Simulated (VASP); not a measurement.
# SbPb (Fm-3m) in VASP: single point with PBEsol

Aim: the single point of SbPb with PBEsol.

All numbers are computed with VASP 6.6.1; they aren't measurements. Logs are shortened: lines on timing, memory, paths and dates and some standing lists are left out, and cuts for length are marked.

## (1) The cell of the first run

The structure is cubic, space group Fm-3m (No. 225). Conventional cell: a = 6.322 Å, b = 6.322 Å, c = 6.322 Å, α = 90.00°, β = 90.00°, γ = 90.00°. Sb (site symmetry m-3m) has 6 Pb at 3.16 Å within 4.2 Å. Pb (site symmetry m-3m) has 6 Sb at 3.16 Å within 4.2 Å.

## (2) Single point, PBEsol

The input, INCAR:

```
PREC = Accurate ; ENCUT = 500
EDIFF = 1E-6 ; ISMEAR = -1
SIGMA = 0.05 ; LREAL = F
LASPH = T ; NELM = 120
ALGO = Normal ; ISIF = 2
LWAVE = F ; LCHARG = T
GGA = PS ; LELF = T
LVHAR = T ; NBANDS = 16
GGA_COMPAT = F
```

The input, KPOINTS:

```
Automatic mesh
0
Gamma
  6 6 6
```

The input, POSCAR:

```
SbPb
1.0
    0.0000000000      3.1612433100      3.1612433100
    3.1612433100      0.0000000000      3.1612433100
    3.1612433100      3.1612433100      0.0000000000
Sb Pb
1 1
Direct
    0.5000000000      0.5000000000      0.5000000000
    0.0000000000      0.0000000000      0.0000000000
```

Potentials or basis: VASP PAW PBE potentials, release 64 (Sb, Pb_d).

The run is started by

```sh
cat potpaw_PBE.64/Sb/POTCAR potpaw_PBE.64/Pb_d/POTCAR > POTCAR
mpirun -np 1 vasp_std > vasp.out
```

OUTCAR:

```text
PREC = Accurate
   ENCUT = 500
   EDIFF = 1E-6
   ISMEAR = -1
   LREAL = F
   LASPH = T
   NELM = 120
   ISIF = 2
   GGA = PS

 ion  position               nearest neighbor table
   1  0.500  0.500  0.500-   2 3.16   2 3.16   2 3.16   2 3.16   2 3.16   2 3.16
   2  0.000  0.000  0.000-   1 3.16   1 3.16   1 3.16   1 3.16   1 3.16   1 3.16

  LATTYP: Found a face centered cubic cell.
 ALAT       =     6.3224866200

  Lattice vectors:

 A1 = (   0.0000000000,   3.1612433100,   3.1612433100)
 A2 = (   3.1612433100,   0.0000000000,   3.1612433100)
 A3 = (   3.1612433100,   3.1612433100,   0.0000000000)

Analysis of symmetry for initial positions (statically):
=====================================================================
 Subroutine PRICEL returns:
 Original cell was already a primitive cell.

 Routine SETGRP: Setting up the symmetry group for a
 face centered cubic supercell.

 Subroutine GETGRP returns: Found 48 space group operations
 (whereof 48 operations were pure point group operations)
 out of a pool of 48 trial point group operations.

The static configuration has the point symmetry O_h .

Analysis of symmetry for dynamics (positions and initial velocities):
=====================================================================
 Subroutine PRICEL returns:
 Original cell was already a primitive cell.

 Routine SETGRP: Setting up the symmetry group for a
 face centered cubic supercell.

 Subroutine GETGRP returns: Found 48 space group operations
 (whereof 48 operations were pure point group operations)
 out of a pool of 48 trial point group operations.

The dynamic configuration has the point symmetry O_h .

 Subroutine INISYM returns: Found 48 space group operations
 (whereof 48 operations are pure point group operations),
 and found     1 'primitive' translations

----------------------------------------------------------------------------------------

                                     Primitive cell

  volume of cell :      63.1835

  direct lattice vectors                    reciprocal lattice vectors
     0.000000000  3.161243310  3.161243310    -0.158165617  0.158165617  0.158165617
     3.161243310  0.000000000  3.161243310     0.158165617 -0.158165617  0.158165617
     3.161243310  3.161243310  0.000000000     0.158165617  0.158165617 -0.158165617

  length of vectors
     4.470673163  4.470673163  4.470673163     0.273950885  0.273950885  0.273950885

  position of ions in fractional coordinates (direct lattice)
     0.500000000  0.500000000  0.500000000
     0.000000000  0.000000000  0.000000000

  ion indices of the primitive-cell ions
   primitive index   ion index
                 1           1
                 2           2

----------------------------------------------------------------------------------------

 KPOINTS: Automatic mesh

Automatic generation of k-mesh.
 Grid dimensions read from file:
 generate k-points for:    6    6    6

 Generating k-lattice:

  Cartesian coordinates                     Fractional coordinates (reciprocal lattice)
    -0.026360936  0.026360936  0.026360936     0.166666667  0.000000000  0.000000000
     0.026360936 -0.026360936  0.026360936     0.000000000  0.166666667  0.000000000
     0.026360936  0.026360936 -0.026360936     0.000000000  0.000000000  0.166666667

  Length of vectors
     0.045658481  0.045658481  0.045658481

  Shift w.r.t. Gamma in fractional coordinates (k-lattice)
     0.000000000  0.000000000  0.000000000

 Subroutine IBZKPT returns following result:
 ===========================================

 Found     16 irreducible k-points:

 Following reciprocal coordinates:
            Coordinates               Weight
  0.000000  0.000000  0.000000      1.000000
  0.166667  0.000000  0.000000      8.000000
  0.333333  0.000000  0.000000      8.000000
  0.500000  0.000000  0.000000      4.000000
  0.166667  0.166667  0.000000      6.000000
  0.333333  0.166667  0.000000     24.000000
[... 8 lines left out ...]
 -0.333333  0.333333  0.166667     24.000000
 -0.333333  0.500000  0.166667     12.000000
   k-points           NKPTS =     16   k-points in BZ     NKDIM =     16   number of bands    NBANDS=     16
   number of dos      NEDOS =    301   number of ions     NIONS =      2
   total plane-waves  NPLWV =  46656
   dimension x,y,z NGX =    36 NGY =   36 NGZ =   36
   dimension x,y,z NGXF=    72 NGYF=   72 NGZF=   72
   ions per type =               1   1
   NGX,Y,Z   is equivalent  to a cutoff of  13.39, 13.39, 13.39 a.u.
   NGXF,Y,Z  is equivalent  to a cutoff of  26.77, 26.77, 26.77 a.u.
 SYSTEM =  unknown system
   PREC   = accura    normal or accurate (medium, high low for compatibility)
   ISTART =      0    job   : 0-new  1-cont  2-samecut
   ICHARG =      2    charge: 1-file 2-atom 10-const
   ISPIN  =      1    spin polarized calculation?
   LNONCOLLINEAR =      F non collinear calculations
   LSORBIT =      F    spin-orbit coupling
   LASPH  =      T    aspherical Exc in radial PAW
   ENCUT  =  500.0 eV  36.75 Ry    6.06 a.u.   8.15  8.15  8.15*2*pi/ulx,y,z
   NELM   =    120;   NELMIN=  2; NELMDL= -5     # of ELM steps
   EDIFF  = 0.1E-05   stopping-criterion for ELM
   LREAL  =      F    real-space projection
   EDIFFG = 0.1E-04   stopping-criterion for IOM
   NSW    =      0    number of steps for IOM
   IBRION =     -1    ionic relax: 0-MD 1-quasi-New 2-CG
   NFREE  =      0    steps in history (QN), initial steepest desc. (CG)
   ISIF   =      2    stress and relaxation
   ISYM   =      2    0-nonsym 1-usesym 2-fastsym
   POTIM  = 0.5000    time-step for ionic-motion
   TEBEG  =    0.0;   TEEND  =   0.0 temperature during run
   PSTRESS=    0.0 pullay stress
   NELECT =      19.0000    total number of electrons
   NUPDOWN=      -1.0000    fix difference up-down
   EMIN   =  10.00;   EMAX   =-10.00  energy-range for DOS
   EFERMI =   0.00;   METHOD = LEGACY
   ISMEAR =    -1;   SIGMA  =   0.05  broadening in eV -4-tet -1-fermi 0-gaus
   EFERMI_NEDOS =   21; number of points for ismear=-14 and -15
   IALGO  =     38    algorithm
   IMIX   =      4    mixing-type and parameters
     AMIX     =   0.40;   BMIX     =  1.00
     AMIX_MAG =   1.60;   BMIX_MAG =  1.00
  volume/ion in A,a.u.               =      31.59       213.19
  Fermi-wavevector in a.u.,A,eV,Ry     =   1.096793  2.072639 16.367203  1.202955
  Thomas-Fermi vector in A             =   2.233142
   LORBIT       =      0    0 simple, 1 ext, 2 COOP (PROOUT), +10 PAW based schemes
   GGA     = PS    functional components
   LHFCALC =     F    Hartree Fock is set to
   AEXX    =    0.0000 exact exchange contribution
   IVDW    =     0    specifies the selected vdW correction
   LEPSILON=     F    determine dielectric tensor
   LRPA    =     F    only Hartree local field effects (RPA)
 non-spin polarized calculation
  energy-cutoff  :      500.00
  volume of cell :       63.18
 maximum number of plane-waves:      1639
 NGX is ok and might be reduce to    36
   NGX = 17   NGY = 17   NGZ = 17

 number of electron      18.9999998 magnetization

 Free energy of the ion-electron system (eV)
  ---------------------------------------------------
  ext. energy  EPLUGINS =         0.00000000
  ---------------------------------------------------
  free energy    TOTEN  =        -8.39012550 eV

  energy without entropy =       -8.37831129  energy(sigma->0) =       -8.38421839

 E-fermi :   6.0620     XC(G=0):  -9.7670

 val. band max:        5.9541153673   @ k =   0.5000   0.3333   0.1667
 cond. band min:       6.1028686659   @ k =   0.1667   0.0000   0.0000
 fundamental gap:      0.1487532986
 Fermi energy:         6.0619898800

 k-point     1 :       0.0000    0.0000    0.0000
  band No.  band energies     occupation
      1     -10.4792      2.00000
      2     -10.4792      2.00000
      3     -10.4567      2.00000
      4     -10.4567      2.00000
      5     -10.4567      2.00000
      6      -5.4368      2.00000
[... 8 lines left out ...]
     15      12.0070      0.00000
     16      12.0070      0.00000

 k-point     2 :       0.1667    0.0000    0.0000
  band No.  band energies     occupation
      1     -10.4836      2.00000
      2     -10.4836      2.00000
      3     -10.4561      2.00000
      4     -10.4518      2.00000
      5     -10.4518      2.00000
      6      -5.1395      2.00000
[... 8 lines left out ...]
     15      12.5472      0.00000
     16      12.5472      0.00000

 k-point     3 :       0.3333    0.0000    0.0000
  band No.  band energies     occupation
      1     -10.4940      2.00000
      2     -10.4940      2.00000
      3     -10.4551      2.00000
      4     -10.4404      2.00000
      5     -10.4404      2.00000
      6      -4.2602      2.00000
[... 8 lines left out ...]
     15      14.0045      0.00000
     16      14.0045      0.00000

 k-point     4 :       0.5000    0.0000    0.0000
  band No.  band energies     occupation
      1     -10.4995      2.00000
      2     -10.4995      2.00000
      3     -10.4548      2.00000
      4     -10.4344      2.00000
      5     -10.4344      2.00000
      6      -3.0150      2.00000
[... 8 lines left out ...]
     15      15.7210      0.00000
     16      15.7211      0.00000
[... 172 lines left out ...]
 k-point    14 :       0.5000    0.3333    0.1667
  band No.  band energies     occupation
      1     -10.5194      2.00000
      2     -10.4817      2.00000
      3     -10.4571      2.00000
      4     -10.4368      2.00000
      5     -10.4314      2.00000
      6      -3.5535      2.00000
[... 8 lines left out ...]
     15      15.3171      0.00000
     16      15.3694      0.00000

 k-point    15 :      -0.3333    0.3333    0.1667
  band No.  band energies     occupation
      1     -10.5219      2.00000
      2     -10.4861      2.00000
      3     -10.4479      2.00000
      4     -10.4443      2.00000
      5     -10.4264      2.00000
      6      -2.5223      2.00000
[... 8 lines left out ...]
     15      13.1377      0.00000
     16      16.7070      0.00000

 k-point    16 :      -0.3333    0.5000    0.1667
  band No.  band energies     occupation
      1     -10.5364      2.00000
      2     -10.4765      2.00000
      3     -10.4592      2.00000
      4     -10.4347      2.00000
      5     -10.4217      2.00000
      6      -2.6320      2.00000
[... 8 lines left out ...]
     15      14.6988      0.00000
     16      17.5766      0.00000

------------------------ aborting loop because EDIFF is reached ----------------------------------------

  FORCE on cell =-STRESS in cart. coord.  units (eV):
  Direction    XX          YY          ZZ          XY          YZ          ZX
  --------------------------------------------------------------------------------------
  -------------------------------------------------------------------------------------
  Total       -0.6271340     -0.6271340     -0.6271340     -0.0000000      0.0000000      0.0000000
  in kB      -15.9025632    -15.9025632    -15.9025632     -0.0000000      0.0000000      0.0000000
  external PRESSURE =     -15.9025632 kB  Pullay stress =       0.0000000 kB

 VOLUME and BASIS-vectors are now :
 -----------------------------------------------------------------------------
  energy-cutoff  :      500.00
  volume of cell :       63.18
      direct lattice vectors                 reciprocal lattice vectors
     0.000000000  3.161243310  3.161243310    -0.158165617  0.158165617  0.158165617
     3.161243310  0.000000000  3.161243310     0.158165617 -0.158165617  0.158165617
     3.161243310  3.161243310  0.000000000     0.158165617  0.158165617 -0.158165617

 POSITION                                       TOTAL-FORCE (eV/Angst)
 -----------------------------------------------------------------------------------
      3.16124      3.16124      3.16124         0.000000      0.000000     -0.000000
      0.00000      0.00000      0.00000         0.000000      0.000000      0.000000
 -----------------------------------------------------------------------------------
    total drift:                               -0.000000      0.000000      0.000000

  FREE ENERGIE OF THE ION-ELECTRON SYSTEM (eV)
  ---------------------------------------------------
  free  energy   TOTEN  =        -8.3901255014 eV

  energy  without entropy=       -8.3783112863  energy(sigma->0) =       -8.38421839
```

Wall time 32 s (1 thread of Intel Xeon 8259CL, shared host); peak memory 0.21 GiB.

What came out:

| Quantity | Value |
| --- | --- |
| Free energy | -8.3901 eV |
| Pressure | -1.6 GPa |
| Band gap on the k mesh | zero (an odd number of electrons rules out a gap without spin polarisation) |

Levels at points of the mesh, in eV from the Fermi level:
```csv
k point,band 6,band 7,band 8,band 9,band 10,band 11,band 12,band 13,band 14,band 15
"(0.00, 0.00, 0.00)",-11.50,-3.96,-0.51,-0.51,-0.51,4.67,4.67,4.67,5.95,5.95
"(0.50, 0.00, 0.00)",-9.08,-8.69,0.22,0.22,0.96,1.32,1.34,1.34,9.17,9.66
"(0.50, 0.50, 0.00)",-9.06,-6.57,-4.48,-2.41,-2.41,3.17,6.68,6.68,8.59,10.83
```

Caveat: the PAW data sets were made with another functional, which shifts forces and pressure a little; spin-orbit coupling is left out, which moves the levels of the heavy elements; an odd number of electrons without spin polarisation forces a metal; a magnetic or distorted state may lie lower.

The gap in the log of VASP goes by the Fermi energy; the results here count the filled bands.